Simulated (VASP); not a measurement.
# K8Cd7F24 (a cell with a defect) in VASP: electric field gradients with r2SCAN

Aim: the electric field gradients of K8Cd7F24 (a cell with a defect) with r2SCAN.

Everything below comes from runs of VASP 6.6.1. Logs are shortened: lines on timing, memory, paths and dates and some standing lists are left out, and cuts for length are marked.

## 1. The cell of the first run

The cell holds a defect, 39 atoms: a = 10.531 Å, b = 8.652 Å, c = 10.601 Å, α = 65.40°, β = 48.34°, γ = 66.26°.

## 2. Electric field gradients, r2SCAN, collinear spin

The input, POSCAR:

```
K8Cd7F24
1.0
    0.0000000000      8.6147684166      6.0565277457
    6.1787224720      0.0000000000      6.0565277457
    6.1787224720      8.6147684166      0.0000000000
K Cd F
8 7 24
Direct
    0.0792048575      0.8644198027      0.1588714008
    0.6317402771      0.4157976952      0.5902197637
    0.0841872372      0.4198889056      0.1527204208
    0.6378359165      0.8625565301      0.5907390179
    0.4182715638      0.0769926151      0.3477780330
    0.8634322822      0.6368905216      0.9126332463
    0.4218628048      0.6331684217      0.3421833866
    0.8701772089      0.0826659577      0.9105781236
    0.2505530185      0.2489867421      0.7505461601
   -0.0019385094      0.0027930919      0.5031199388
    0.5036772907      0.4951400308     -0.0027542103
    0.2506962908      0.7490686183      0.7503407721
    0.7506514436      0.2489385690      0.2505160532
    0.0112011548      0.4945018149      0.5075111893
    0.4904966824      0.0035522374     -0.0072918954
    0.4592976891      0.2597988302      0.0151303075
    0.9643067942      0.7636135788      0.5165999268
    0.0284547964      0.7505171741     -0.0008926392
    0.5188761475      0.2386534682      0.5233545697
    0.2632962732      0.9594180580      0.2710773939
    0.7732592646      0.4472098691      0.7737745321
    0.2529896112      0.0179042948      0.7147564739
    0.7535758459      0.4909789038      0.2397694719
    0.0419862453      0.2387119530      0.4844480272
    0.5379421329      0.7342351883      0.9834889075
    0.4727608688      0.7468993549      0.5016924332
    0.9820786634      0.2599045436      0.9775023709
    0.2389981854      0.5381293780      0.2296481921
    0.7271858973      0.0509364186      0.7251858650
    0.2479860471      0.4802547014      0.7860692497
    0.7474904580      1.0066276254      0.2621515614
    0.4222281878      0.6362026397      0.8312368162
    0.9163077242      0.1384029958      0.3363426619
    0.3248803180      0.0758184716      0.9201773771
    0.8665686759      0.6035826375      0.4088545919
    0.1761379253      0.4210268139      0.5805756263
    0.6359671364      0.8952236891      0.0907113075
    0.0786948098      0.8625483461      0.6698550450
    0.5861099249      0.3590496589      0.1633570482
```

The input, INCAR.step1:

```
SYSTEM = K8Cd7F24
PREC = Accurate ; ENCUT = 520
ISMEAR = -1 ; SIGMA = 0.01
LREAL = Auto ; LASPH = .True.
NELM = 150 ; ISPIN = 2
MAGMOM = 0 0 0 0 0 0 0 0 -0.06 0.12 0.12 -0.09 -0.04 0.13 0.12 0.12 0.12 -0.12 -0.1 0.11 0.12 -0.1 -0.06 0.12 0.12 -0.12 -0.1 0.12 0.11 -0.1 -0.06 0.06 0.08 0.07 0.14 0.07 0.13 0.06 0.08 ; NUPDOWN = 1.0
NELECT = 323.0 ; NBANDS = 191
GGA = PE ; ALGO = Normal
EDIFF = 1E-4 ; LWAVE = .True.
LCHARG = .False. ; NCORE = 4
```

The input, INCAR.step2:

```
SYSTEM = K8Cd7F24
PREC = Accurate ; ENCUT = 520
EDIFF = 1E-8 ; ISMEAR = -1
SIGMA = 0.01 ; LREAL = Auto
LASPH = .True. ; NELM = 150
ALGO = Normal ; ISIF = 2
LWAVE = .False. ; LCHARG = .False.
ISPIN = 2 ; MAGMOM = 0 0 0 0 0 0 0 0 -0.06 0.12 0.12 -0.09 -0.04 0.13 0.12 0.12 0.12 -0.12 -0.1 0.11 0.12 -0.1 -0.06 0.12 0.12 -0.12 -0.1 0.12 0.11 -0.1 -0.06 0.06 0.08 0.07 0.14 0.07 0.13 0.06 0.08
LORBIT = 11 ; NUPDOWN = 1.0
METAGGA = R2SCAN ; LMIXTAU = .True.
LEFG = .True. ; NELECT = 323.0
NBANDS = 191 ; ISTART = 1
NCORE = 4
```

The input, KPOINTS:

```
Automatic mesh
0
Gamma
  1 1 1
  0 0 0
```

Potentials or basis: VASP PAW PBE potentials, release 64 (K_sv, Cd, F).

Started as:

```sh
$ cat potpaw_PBE.64/K_sv/POTCAR potpaw_PBE.64/Cd/POTCAR potpaw_PBE.64/F/POTCAR > POTCAR
$ cp INCAR.step1 INCAR
$ mpirun -np 4 vasp_std > vasp.out
$ cp INCAR.step2 INCAR
$ mpirun -np 4 vasp_std > vasp.out
```

OUTCAR:

```text
SYSTEM = K8Cd7F24
   PREC = Accurate
   ENCUT = 520
   EDIFF = 1E-8
   ISMEAR = -1
   LREAL = Auto
   LASPH = .True.
   NELM = 150
   ISIF = 2
   ISPIN = 2
   LORBIT = 11
   NUPDOWN = 1.0
   METAGGA = R2SCAN
   NELECT = 323.0
   ISTART = 1

 ion  position               nearest neighbor table
   1  0.079  0.864  0.159-  18 2.67  28 2.73  31 2.74  34 2.77  14 3.59  13 3.60  10 3.76   4 3.78

   2  0.632  0.416  0.590-  35 2.60  19 2.78  26 2.81  12 3.61  13 3.67  14 3.77
   3  0.084  0.420  0.153-  18 2.69  35 2.75  33 2.79  23 2.80  14 3.60  12 3.65  13 3.70  11 3.79

   4  0.638  0.863  0.591-  31 2.69  32 2.69  35 2.76  17 2.79  13 3.61  12 3.62  14 3.74   1 3.78
[... 11 lines left out ...]
  11  0.504  0.495  0.997-  32 2.17  25 2.17  39 2.17  16 2.17  21 2.18  28 2.19   7 3.76   3 3.79

  12  0.251  0.749  0.750-  26 2.06  18 2.06  22 2.20  30 2.20  32 2.21  38 2.21   8 3.60   2 3.61
                             6 3.61   4 3.62   5 3.65   3 3.65
  13  0.751  0.249  0.251-  31 2.06  23 2.06  33 2.20  39 2.20  27 2.21  19 2.21   7 3.60   1 3.60
                             6 3.61   4 3.61   8 3.67   2 3.67   5 3.69   3 3.70
  14  0.011  0.495  0.508-  35 2.11  36 2.12  24 2.20  17 2.21  21 2.21  28 2.23   1 3.59   3 3.60
                             4 3.74   2 3.77
  15  0.490  0.004  0.993-  37 2.11  34 2.13  16 2.20  25 2.21  29 2.21  20 2.23   7 3.60   5 3.60
                             6 3.74   8 3.78
  16  0.459  0.260  0.015-  11 2.17  15 2.20
  17  0.964  0.764  0.517-  10 2.17  14 2.21   4 2.79
  18  0.028  0.751  0.999-  12 2.06   1 2.67   3 2.69   8 2.81
  19  0.519  0.239  0.523-   9 2.17  13 2.21   2 2.78
  20  0.263  0.959  0.271-  10 2.19  15 2.23   7 2.73   5 2.85
  21  0.773  0.447  0.774-  11 2.18  14 2.21
  22  0.253  0.018  0.715-   9 2.17  12 2.20
  23  0.754  0.491  0.240-  13 2.06   6 2.68   7 2.74   3 2.80
  24  0.042  0.239  0.484-  10 2.17  14 2.20
  25  0.538  0.734  0.983-  11 2.17  15 2.21   6 2.79
  26  0.473  0.747  0.502-  12 2.06   7 2.67   5 2.68   2 2.81
  27  0.982  0.260  0.978-   9 2.17  13 2.21   8 2.78
  28  0.239  0.538  0.230-  11 2.19  14 2.23   1 2.73
  29  0.727  0.051  0.725-  10 2.19  15 2.21
  30  0.248  0.480  0.786-   9 2.17  12 2.20
  31  0.747  0.007  0.262-  13 2.06   4 2.69   1 2.74   5 2.79
  32  0.422  0.636  0.831-  11 2.17  12 2.21   4 2.69
  33  0.916  0.138  0.336-  10 2.17  13 2.20   3 2.79
  34  0.325  0.076  0.920-  15 2.13   9 2.19   1 2.77
  35  0.867  0.604  0.409-  14 2.11   2 2.60   3 2.75   4 2.76
  36  0.176  0.421  0.581-  14 2.12   9 2.19   7 2.78
  37  0.636  0.895  0.091-  15 2.11   8 2.60   6 2.74   5 2.74
  38  0.079  0.863  0.670-  10 2.17  12 2.21   6 2.68
  39  0.586  0.359  0.163-  11 2.17  13 2.20   5 2.79

  LATTYP: Found a face centered orthorhombic cell.
 ALAT       =    12.1130554914
 B/A-ratio  =     1.0201757065
 C/A-ratio  =     1.4223939489

  Lattice vectors:

 A1 = (   6.1787224720,   8.6147684166,   0.0000000000)
 A2 = (   0.0000000000,   8.6147684166,   6.0565277457)
 A3 = (   6.1787224720,   0.0000000000,   6.0565277457)

Analysis of symmetry for initial positions (statically):
=====================================================================
 Subroutine PRICEL returns:
 Original cell was already a primitive cell.

 Routine SETGRP: Setting up the symmetry group for a
 face centered orthorhombic supercell.

 Subroutine GETGRP returns: Found  1 space group operations
 (whereof  1 operations were pure point group operations)
 out of a pool of  8 trial point group operations.

The static configuration has the point symmetry C_1 .

Analysis of symmetry for dynamics (positions and initial velocities):
=====================================================================
 Subroutine PRICEL returns:
 Original cell was already a primitive cell.

 Routine SETGRP: Setting up the symmetry group for a
 face centered orthorhombic supercell.

 Subroutine GETGRP returns: Found  1 space group operations
 (whereof  1 operations were pure point group operations)
 out of a pool of  8 trial point group operations.

The dynamic configuration has the point symmetry C_1 .

Analysis of structural, dynamic, and magnetic symmetry:
[... 206 lines left out ...]

  energy without entropy =     -360.40386064  energy(sigma->0) =     -360.40927501

 E-fermi :  -2.5182     XC(G=0):  -9.4743

 val. band max:       -2.5302121210   @ k =   0.0000   0.0000   0.0000
 cond. band min:      -2.5062464049   @ k =   0.0000   0.0000   0.0000
 fundamental gap:      0.0239657160
 Fermi energy:        -2.4341707019

 spin component 1

 k-point     1 :       0.0000    0.0000    0.0000
  band No.  band energies     occupation
      1     -30.2347      1.00000
      2     -30.2242      1.00000
      3     -30.1782      1.00000
      4     -30.1726      1.00000
      5     -30.1537      1.00000
      6     -30.1486      1.00000
[... 165 lines left out ...]
    172       6.3281      0.00000
    173       6.4468      0.00000
 Fermi energy:        -2.5182292973

 spin component 2

 k-point     1 :       0.0000    0.0000    0.0000
  band No.  band energies     occupation
      1     -30.2349      1.00000
      2     -30.2244      1.00000
      3     -30.1783      1.00000
      4     -30.1726      1.00000
      5     -30.1540      1.00000
      6     -30.1488      1.00000
[... 165 lines left out ...]
    172       6.3463      0.00000
    173       6.4456      0.00000
 [bands above 173 left out]

------------------------ aborting loop because EDIFF is reached ----------------------------------------

  FORCE on cell =-STRESS in cart. coord.  units (eV):
  Direction    XX          YY          ZZ          XY          YZ          ZX
  --------------------------------------------------------------------------------------
  -------------------------------------------------------------------------------------
  Total       -7.2777986     -1.7966212     -4.2843187      0.0350402     -0.1034726      0.4356876
  in kB      -18.0848375     -4.4644822    -10.6462423      0.0870726     -0.2571225      1.0826541
  external PRESSURE =     -11.0651873 kB  Pullay stress =       0.0000000 kB

 VOLUME and BASIS-vectors are now :
 -----------------------------------------------------------------------------
  energy-cutoff  :      520.00
  volume of cell :      644.76
      direct lattice vectors                 reciprocal lattice vectors
     0.000000000  8.614768417  6.056527746    -0.080922877  0.058039865  0.082555553
     6.178722472  0.000000000  6.056527746     0.080922877 -0.058039865  0.082555553
     6.178722472  8.614768417  0.000000000     0.080922877  0.058039865 -0.082555553

 POSITION                                       TOTAL-FORCE (eV/Angst)
 -----------------------------------------------------------------------------------
      6.32263      2.05097      5.71509         0.009883     -0.049827      0.028229
      6.21590     10.52690      6.34444        -0.002645     -0.021679     -0.043638
      3.53799      2.04090      3.05295        -0.048618     -0.032667     -0.008459
      8.97951     10.58389      9.08717         0.045601     -0.043014      0.000183
      2.62454      6.59934      2.99958         0.047693      0.031008      0.003549
      9.57408     15.30039      9.08675        -0.052309      0.038070     -0.003942
[... 31 lines left out ...]
      9.46830      6.44858      5.70067         0.012214     -0.054598     -0.034005
      3.22781      6.45648      5.72439         0.020509     -0.053220     -0.031993
 -----------------------------------------------------------------------------------
    total drift:                               -0.002258      0.003451      0.009668

  FREE ENERGIE OF THE ION-ELECTRON SYSTEM (eV)
  ---------------------------------------------------
  free  energy   TOTEN  =      -360.4146893804 eV

  energy  without entropy=     -360.4038606422  energy(sigma->0) =     -360.40927501

 Electric field gradients (V/A^2)
---------------------------------------------------------------------
 ion       V_xx      V_yy      V_zz      V_xy      V_xz      V_yz
---------------------------------------------------------------------
   1       4.512     1.649    -6.162     1.095    -6.506    -7.015
   2       6.046     5.529   -11.575    -0.891    -7.042     1.799
   3      -0.825    -0.913     1.738     5.093    -1.482     2.125
   4      -1.600     3.365    -1.765    -1.665     2.877     3.552
   5      -0.897    -0.961     1.858     5.039    -1.615     1.936
   6      -1.879     3.563    -1.684    -1.553     2.952     3.940
[... 31 lines left out ...]
  38     -55.615   110.702   -55.087    -2.367    -4.347    -4.481
  39     -60.078   117.950   -57.873     5.279     2.374    -1.065
---------------------------------------------------------------------

 Electric field gradients after diagonalization (V/A^2)
 (convention: |V_zz| > |V_xx| > |V_yy|)
----------------------------------------------------------------------
 ion       V_xx      V_yy      V_zz     asymmetry (V_yy - V_xx)/ V_zz
----------------------------------------------------------------------
   1      10.012     1.927   -11.939       0.677
   2       9.105     5.039   -14.144       0.288
   3       4.325     2.408    -6.733       0.285
   4       5.187     0.869    -6.055       0.713
   5       4.139     2.566    -6.705       0.235
   6       5.673     0.634    -6.307       0.799
[... 31 lines left out ...]
  38     -59.841   -51.012   110.853       0.080
  39     -61.733   -56.379   118.112       0.045
----------------------------------------------------------------------

           NMR quadrupolar parameters

 Cq : quadrupolar parameter    Cq=e*Q*V_zz/h
 eta: asymmetry parameters     (V_yy - V_xx)/ V_zz
 Q  : nuclear electric quadrupole moment in mb (millibarn)
----------------------------------------------------------------------
 ion       Cq(MHz)       eta       Q (mb)
----------------------------------------------------------------------
   1      -0.029       0.677       1.000
   2      -0.034       0.288       1.000
   3      -0.016       0.285       1.000
   4      -0.015       0.713       1.000
   5      -0.016       0.235       1.000
   6      -0.015       0.799       1.000
[... 31 lines left out ...]
  38       0.268       0.080       1.000
  39       0.286       0.045       1.000
----------------------------------------------------------------------

 total charge

# of ion       s       p       d       tot
------------------------------------------
    1        1.954   5.677   0.018   7.650
    2        1.954   5.676   0.017   7.647
    3        1.954   5.676   0.017   7.647
    4        1.954   5.675   0.017   7.646
    5        1.954   5.676   0.017   7.647
    6        1.954   5.676   0.017   7.647
[... 31 lines left out ...]
   38        1.740   4.361   0.000   6.101
   39        1.740   4.356   0.000   6.096
--------------------------------------------------
tot         59.290 151.492  67.542 278.323

 magnetization (x)

# of ion       s       p       d       tot
------------------------------------------
    1       -0.000  -0.000  -0.000  -0.000
    2       -0.000  -0.000  -0.000  -0.000
    3       -0.000  -0.000  -0.000  -0.000
    4       -0.000  -0.000  -0.000  -0.000
    5       -0.000  -0.000  -0.000  -0.000
    6       -0.000  -0.000  -0.000  -0.000
[... 31 lines left out ...]
   38        0.001   0.055   0.000   0.056
   39        0.001   0.071   0.000   0.072
--------------------------------------------------
tot         -0.019   0.736   0.280   0.997
```

Run time: 14 min. Hardware: 4 MPI ranks of Intel Xeon Platinum 8259CL at 2.50GHz (Skylake/Cascade Lake), shared host; peak memory 0.47 GiB.

What came out:

| Property | Result |
| --- | --- |
| Free energy | -360.4147 eV |
| Largest force | 0.343 eV/Å |
| Net moment | 1.00 μB per cell |
| Site moments | K -0.00; Cd -0.04, +0.09, -0.07, -0.03, +0.10 (each value once); F +0.10, -0.10, -0.09, -0.06, -0.05, +0.06, +0.07, +0.12 (each value once) μB |
| Largest electric field gradient by atom | K -11.9, -14.1, -6.7, -6.1, -6.3, -11.7, -14.5 (each value once); Cd -37.1, -29.6, -30.3, -66.8, -69.1, -61.0, -61.6; F +144.1, +141.2, +126.8, +132.6, +135.6, +140.7, +140.3, +120.2, +141.0, +127.3, +132.4, +137.0, +139.1, +140.4, +120.3, +110.9, +118.1, +114.0, +119.8, +115.7, +116.8 (each value once) V/Å² |
| Valence electrons inside the program's atomic spheres | K 7.65; Cd 10.14, 10.18, 10.19 (each value once); F 6.08, 6.09, 6.10 (each value once) |

Forces in eV/Å, atoms in the order of the input:
```
K    0.010 -0.050  0.028
K   -0.003 -0.022 -0.044
K   -0.049 -0.033 -0.008
K    0.046 -0.043  0.000
K    0.048  0.031  0.004
K   -0.052  0.038 -0.004
K   -0.009  0.036 -0.020
K    0.006  0.027  0.049
Cd  -0.002 -0.005  0.001
Cd   0.003 -0.001  0.011
Cd  -0.003 -0.005 -0.014
Cd   0.000  0.002 -0.002
Cd   0.002  0.001 -0.002
Cd  -0.011  0.105  0.019
Cd   0.011 -0.114 -0.026
F   -0.011 -0.006 -0.051
F   -0.029 -0.017 -0.054
F    0.248  0.018 -0.222
F   -0.021  0.040  0.029
F   -0.055  0.000  0.038
F   -0.045  0.018  0.028
F   -0.051 -0.020 -0.039
F    0.244  0.006  0.241
F    0.017  0.007  0.050
F    0.026  0.024  0.055
F   -0.251 -0.018  0.222
F    0.023 -0.042 -0.027
F    0.051 -0.002 -0.035
F    0.043 -0.009 -0.028
F    0.053  0.025  0.041
F   -0.242 -0.006 -0.242
F   -0.011  0.055  0.036
F   -0.020  0.057  0.030
F   -0.003  0.101 -0.054
F    0.009 -0.118  0.017
F    0.001 -0.082  0.057
F   -0.004  0.107 -0.019
F    0.012 -0.055 -0.034
F    0.021 -0.053 -0.032
```

Electric field gradients, principal values (V/Å²):
```tsv
atom	least	middle	greatest (by size)
1 K	1.927	10.012	-11.939
2 K	5.039	9.105	-14.144
3 K	2.408	4.325	-6.733
4 K	0.869	5.187	-6.055
5 K	2.566	4.139	-6.705
6 K	0.634	5.673	-6.307
7 K	1.528	10.198	-11.726
8 K	5.579	8.897	-14.476
9 Cd	8.173	28.942	-37.115
10 Cd	13.474	16.149	-29.623
11 Cd	13.507	16.809	-30.316
12 Cd	8.586	58.164	-66.750
13 Cd	17.669	51.447	-69.116
14 Cd	28.274	32.757	-61.032
15 Cd	28.960	32.663	-61.623
16 F	-70.515	-73.578	144.092
17 F	-69.795	-71.389	141.184
18 F	-62.869	-63.970	126.839
19 F	-65.127	-67.428	132.555
20 F	-67.005	-68.617	135.622
21 F	-67.934	-72.774	140.708
22 F	-68.678	-71.631	140.309
23 F	-59.084	-61.080	120.164
24 F	-70.617	-73.443	144.059
25 F	-69.697	-71.278	140.975
26 F	-63.080	-64.222	127.303
27 F	-64.943	-67.422	132.364
28 F	-67.838	-69.137	136.974
29 F	-67.222	-71.897	139.118
30 F	-68.890	-71.466	140.356
31 F	-59.286	-61.025	120.311
32 F	-51.122	-59.777	110.899
33 F	-56.507	-61.612	118.118
34 F	-47.763	-66.237	114.000
35 F	-58.616	-61.221	119.837
36 F	-48.710	-67.007	115.717
37 F	-57.285	-59.508	116.793
38 F	-51.012	-59.841	110.853
39 F	-56.379	-61.733	118.112
```

Caveat: the k points lie up to 0.81 Å⁻¹ apart, too coarse for converged energies, forces and pressures; the cell carries a net charge on a neutralising background, which shifts energy and pressure; the cell is charged against a uniform background, so pressure and absolute levels hang on convention; without QUAD_EFG the Cq values of the log hold for a quadrupole moment of 1 mb, not for the nuclei; the PAW data sets were made with another functional, which shifts forces and pressure a little; the total moment is fixed, so each spin has its own Fermi level and the state may be an excited one.
